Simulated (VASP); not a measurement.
Input of a VASP 6.6.1 run:

INCAR

```
SYSTEM = HfTaCN
PREC = Accurate
ENCUT = 520
EDIFF = 1E-7
ISMEAR = -1
SIGMA = 0.05
LREAL = .False.
LASPH = .True.
NELM = 80
ALGO = Normal
ISIF = 2
LWAVE = .False.
LCHARG = .False.
GGA = PS
NBANDS = 23
```

The input KPOINTS:

```
Automatic mesh
0
Gamma
  10 10 10
  0 0 0
```

POSCAR

```
HfTaCN
1.0
    1.5969572348      0.9220036894      5.2386643376
   -1.5969572348      0.9220036894      5.2386643376
    0.0000000000     -1.8440073788      5.2386643376
Ta Hf N C
1 1 1 1
Direct
    0.2475330000      0.2606310000      0.2498540000
    0.7541410000      0.7438750000      0.7448160000
    0.4957770000      0.4898850000      0.5151770000
    0.9836250000      1.0102650000      0.9976430000
```

Potentials or basis: VASP PAW PBE potentials, release 64 (Ta_pv, Hf_pv, N, C).

Run with:

```console
$ cat potpaw_PBE.64/Ta_pv/POTCAR potpaw_PBE.64/Hf_pv/POTCAR potpaw_PBE.64/N/POTCAR potpaw_PBE.64/C/POTCAR > POTCAR
$ mpirun -np 1 vasp_std > vasp.out
```

(1) Estimate the largest force.

(2) What does it give for the pressure?

Results:

(1) 0.686 eV/Å.

(2) -8.6 GPa.

Caveat: the PAW data sets were made with another functional, which shifts forces and pressure a little.

Timing: the PBEsol single point behind this (4 atoms in its input) took 9.5 min (wall time) on one MPI rank of Intel Xeon 6975P-C (Granite Rapids). The host was shared, so the time is rough.
